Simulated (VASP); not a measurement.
# Mg2C3 (C2/m) in VASP: further runs, part 2 of 2

VASP 6.6.1. The steps go on from the part before.

## Step 3: Relaxation of volume and atoms at fixed shape, r2SCAN

This run uses another cell than the first one, of 10.97 Å³/atom.

The input, POSCAR:

```
Mg2C3
1.0
    2.4155000000     -2.3500000000      0.0000000000
    2.4155000000      2.3500000000      0.0000000000
   -1.2270743700      0.0000000000      4.8332764300
Mg C
2 3
Direct
    0.1913000000      0.1913000000      0.7989000000
    0.8087000000      0.8087000000      0.2011000000
    0.7011000000      0.7011000000      0.7385000000
    0.2989000000      0.2989000000      0.2615000000
    0.5000000000      0.5000000000      0.5000000000
```

The input, INCAR.step1:

```
SYSTEM = Mg2C3
PREC = Accurate ; ENCUT = 600
ISMEAR = 0 ; SIGMA = 0.02
LREAL = .False. ; LASPH = .True.
NELM = 100 ; GGA = PE
ALGO = Normal ; EDIFF = 1E-4
LWAVE = .True. ; LCHARG = .False.
```

The input, INCAR.step2:

```
SYSTEM = Mg2C3
PREC = Accurate ; ENCUT = 600
EDIFF = 1E-6 ; ISMEAR = 0
SIGMA = 0.02 ; LREAL = .False.
LASPH = .True. ; NELM = 100
ALGO = Normal ; ISIF = 8
LWAVE = .False. ; LCHARG = .False.
METAGGA = R2SCAN ; LMIXTAU = .True.
IBRION = 2 ; NSW = 80
EDIFFG = -0.01 ; ISTART = 1
```

The input, KPOINTS:

```
Automatic mesh
0
Gamma
  6 6 4
  0 0 0
```

Potentials or basis: VASP PAW PBE potentials, release 64 (Mg, C).

Launch:

```sh
> cat potpaw_PBE.64/Mg/POTCAR potpaw_PBE.64/C/POTCAR > POTCAR
> cp INCAR.step1 INCAR
> mpirun -np 1 vasp_std > vasp.out
> cp INCAR.step2 INCAR
> mpirun -np 1 vasp_std > vasp.out
```

OUTCAR:

```text
SYSTEM = Mg2C3
   PREC = Accurate
   ENCUT = 600
   EDIFF = 1E-6
   ISMEAR = 0
   LREAL = .False.
   LASPH = .True.
   NELM = 100
   ISIF = 8
   METAGGA = R2SCAN
   IBRION = 2
   NSW = 80
   EDIFFG = -0.01
   ISTART = 1

 ion  position               nearest neighbor table
   1  0.191  0.191  0.799-   4 2.24   3 2.31   5 2.35   3 2.37   3 2.37   3 2.55   5 2.81   5 2.81
                             4 2.85   2 3.04   2 3.05   2 3.05   2 3.10   2 3.16
   2  0.809  0.809  0.201-   3 2.24   4 2.31   5 2.35   4 2.37   4 2.37   4 2.55   5 2.81   5 2.81
                             3 2.85   1 3.04   1 3.05   1 3.05   1 3.10   1 3.16
   3  0.701  0.701  0.739-   5 1.34   2 2.24   1 2.31   1 2.37   1 2.37   1 2.55   2 2.85
   4  0.299  0.299  0.261-   5 1.34   1 2.24   2 2.31   2 2.37   2 2.37   2 2.55   1 2.85
   5  0.500  0.500  0.500-   3 1.34   4 1.34   1 2.35   2 2.35   1 2.81   1 2.81   2 2.81   2 2.81

  LATTYP: Found a base centered monoclinic cell.
 ALAT       =     4.8310000000
 B/A-ratio  =     0.9728834610
 C/A-ratio  =     1.0322105827
 COS(beta)  =    -0.2460738931

  Lattice vectors:

 A1 = (   2.4155000000,  -2.3500000000,   0.0000000000)
 A2 = (   2.4155000000,   2.3500000000,   0.0000000000)
 A3 = (  -1.2270743700,   0.0000000000,   4.8332764300)

Analysis of symmetry for initial positions (statically):
=====================================================================
 Subroutine PRICEL returns:
 Original cell was already a primitive cell.

 Routine SETGRP: Setting up the symmetry group for a
 base centered monoclinic supercell.

 Subroutine GETGRP returns: Found  4 space group operations
 (whereof  4 operations were pure point group operations)
 out of a pool of  4 trial point group operations.

The static configuration has the point symmetry C_2h.

Analysis of symmetry for dynamics (positions and initial velocities):
=====================================================================
 Subroutine PRICEL returns:
 Original cell was already a primitive cell.
[... 168 lines left out ...]
  Direction    XX          YY          ZZ          XY          YZ          ZX
  --------------------------------------------------------------------------------------
  -------------------------------------------------------------------------------------
  Total       -1.1705054     -0.6119076     -1.7149662      0.0000000      0.0000000     -0.7000530
  in kB      -34.1772767    -17.8669279    -50.0748463      0.0000000      0.0000000    -20.4406632
  external PRESSURE =     -34.0396837 kB  Pullay stress =       0.0000000 kB
[... 98 lines left out ...]
  FREE ENERGIE OF THE ION-ELECTRON SYSTEM (eV)
  ---------------------------------------------------
  free  energy   TOTEN  =       -37.6198597960 eV

  energy  without entropy=      -37.6198597960  energy(sigma->0) =      -37.61985980

[... ionic steps 4 to 7 ...]

--------------------------------------- Ionic step        8  -------------------------------------------

 number of electron      15.9999998 magnetization

------------------------ aborting loop because EDIFF is reached ----------------------------------------
[... 73 lines left out ...]
--------------------------------------- Ionic step       10  -------------------------------------------

 number of electron      15.9999998 magnetization

 Free energy of the ion-electron system (eV)
  ---------------------------------------------------
  ext. energy  EPLUGINS =         0.00000000
  ---------------------------------------------------
  free energy    TOTEN  =       -37.62158240 eV

  energy without entropy =      -37.62158240  energy(sigma->0) =      -37.62158240

 E-fermi :   4.7727     XC(G=0): -10.9856

 val. band max:        4.6440282576   @ k =   0.0000   0.0000   0.5000
 cond. band min:       6.6821728596   @ k =   0.5000   0.5000   0.0000
 fundamental gap:      2.0381446020
 Fermi energy:         4.7726563301

 k-point     1 :       0.0000    0.0000    0.0000
  band No.  band energies     occupation
      1     -12.4408      2.00000
      2      -8.2306      2.00000
      3      -3.1887      2.00000
      4       0.2955      2.00000
      5       1.0718      2.00000
      6       1.4476      2.00000
      7       3.1077      2.00000
      8       3.8750      2.00000
      9       8.5886      0.00000
     10       8.6154      0.00000
     11       9.1502      0.00000
     12      12.9491      0.00000
[... 331 lines left out ...]
 k-point    24 :      -0.1667    0.1667    0.2500
  band No.  band energies     occupation
      1     -12.0939      2.00000
      2      -8.3541      2.00000
      3      -2.4998      2.00000
      4      -0.5073      2.00000
      5       0.0136      2.00000
      6       0.6633      2.00000
      7       3.5145      2.00000
      8       3.9079      2.00000
      9       7.7716      0.00000
     10       9.4496      0.00000
     11      10.2721      0.00000
     12      12.2243      0.00000

 [... further k-points ...]

------------------------ aborting loop because EDIFF is reached ----------------------------------------

  FORCE on cell =-STRESS in cart. coord.  units (eV):
  Direction    XX          YY          ZZ          XY          YZ          ZX
  --------------------------------------------------------------------------------------
  -------------------------------------------------------------------------------------
  Total       -0.2253149     -0.1005591      0.2859723      0.0000000      0.0000000      0.1334826
  in kB       -6.6942384     -2.9876717      8.4964060      0.0000000      0.0000000      3.9658459
  external PRESSURE =      -0.3951680 kB  Pullay stress =       0.0000000 kB
[... 20 lines left out ...]
  FREE ENERGIE OF THE ION-ELECTRON SYSTEM (eV)
  ---------------------------------------------------
  free  energy   TOTEN  =       -37.6215823996 eV

  energy  without entropy=      -37.6215823996  energy(sigma->0) =      -37.62158240

 reached required accuracy - stopping structural energy minimisation
```

OUTCAR.step1:

```text
SYSTEM = Mg2C3
   PREC = Accurate
   ENCUT = 600
   ISMEAR = 0
   LREAL = .False.
   LASPH = .True.
[... 597 lines left out ...]
      2.48082      0.00000      3.56937        -0.188143     -0.000000     -0.359674
      1.12311      0.00000      1.26390         0.188143     -0.000000      0.359674
      1.80196      0.00000      2.41664        -0.000000      0.000000      0.000000
 -----------------------------------------------------------------------------------
    total drift:                               -0.000000      0.000000      0.000000

  FREE ENERGIE OF THE ION-ELECTRON SYSTEM (eV)
  ---------------------------------------------------
  free  energy   TOTEN  =       -29.6231545222 eV

  energy  without entropy=      -29.6231545222  energy(sigma->0) =      -29.62315452
```

It took 9.9 min on 1 thread of Intel Xeon Platinum 8259CL at 2.50GHz (Skylake/Cascade Lake), shared host; peak memory 0.21 GiB.

Results:

```
Free energy                           : -37.6216 eV
Relaxed volume                        : 10.79 Å³/atom
Relaxed cell                          : a = 3.351 Å, b = 3.351 Å, c = 4.958 Å, α = 100.16°, β = 100.16°, γ = 88.43°
Space group after relaxing (to 0.1 Å) : C2/m (No. 12)
Energy gained by relaxing             : 3.1 meV/atom
Ionic steps                           : 10
Pressure after relaxing               : 0.0 GPa
Largest force after relaxing          : 0.007 eV/Å
Band gap on the k mesh                : 2.04 eV (least direct gap 2.80 eV)
```

Forces in eV/Å, atoms in the order of the input:
```
Mg  -0.002  0.000 -0.003
Mg   0.002  0.000  0.003
C   -0.007  0.000 -0.002
C    0.007  0.000  0.002
C    0.000  0.000  0.000
```

The path:
| step | energy change (eV) | largest force (eV/Å) | pressure (GPa) | volume (Å³) |
| --- | --- | --- | --- | --- |
| 1 | 0.0000 | 0.7185 | -3.40 | 54.87 |
| 2 | 0.0641 | 2.3552 | 6.17 | 53.04 |
| 3 | -0.0139 | 0.1195 | -0.76 | 54.31 |
| 4 | -0.0139 | 0.1375 | -0.70 | 54.30 |
| 5 | -0.0155 | 0.0196 | 0.03 | 53.89 |
| 6 | -0.0155 | 0.0171 | 0.05 | 53.88 |
| 7 | -0.0155 | 0.0202 | -0.01 | 53.90 |
| 8 | -0.0156 | 0.0342 | -0.08 | 53.92 |
| 9 | -0.0156 | 0.0277 | -0.06 | 53.92 |
| 10 | -0.0156 | 0.0075 | -0.04 | 53.93 |

Final structure:
```
Mg C
1.0
     2.40155   -2.33643    0.00000
     2.40155    2.33643    0.00000
    -1.21999    0.00000    4.80536
Mg C
2 3
Direct
  0.19149 0.19149 0.79990
  0.80851 0.80851 0.20010
  0.69943 0.69943 0.73779
  0.30057 0.30057 0.26221
  0.50000 0.50000 0.50000
```

Levels at points of the mesh, in eV from the valence-band top:
| k point | band 6 | band 7 | band 8 | band 9 | band 10 | band 11 |
| --- | --- | --- | --- | --- | --- | --- |
| (0.00, 0.00, 0.00) | -3.20 | -1.54 | -0.77 | 3.94 | 3.97 | 4.51 |
| (0.50, 0.00, 0.00) | -3.42 | -3.22 | -0.19 | 3.33 | 5.06 | 6.92 |
| (0.50, 0.50, 0.00) | -4.01 | -2.49 | -1.22 | 2.04 | 2.55 | 3.54 |
| (0.00, 0.00, 0.50) | -3.77 | -0.95 | 0.00 | 3.49 | 3.76 | 4.72 |
| (0.50, 0.00, 0.50) | -3.39 | -1.34 | -0.29 | 2.52 | 4.20 | 6.44 |
| (0.50, 0.50, 0.50) | -4.21 | -3.05 | -2.09 | 2.45 | 4.07 | 6.00 |

Caveat: the PAW data sets were made with another functional, which shifts forces and pressure a little. A k mesh can miss the band edges.
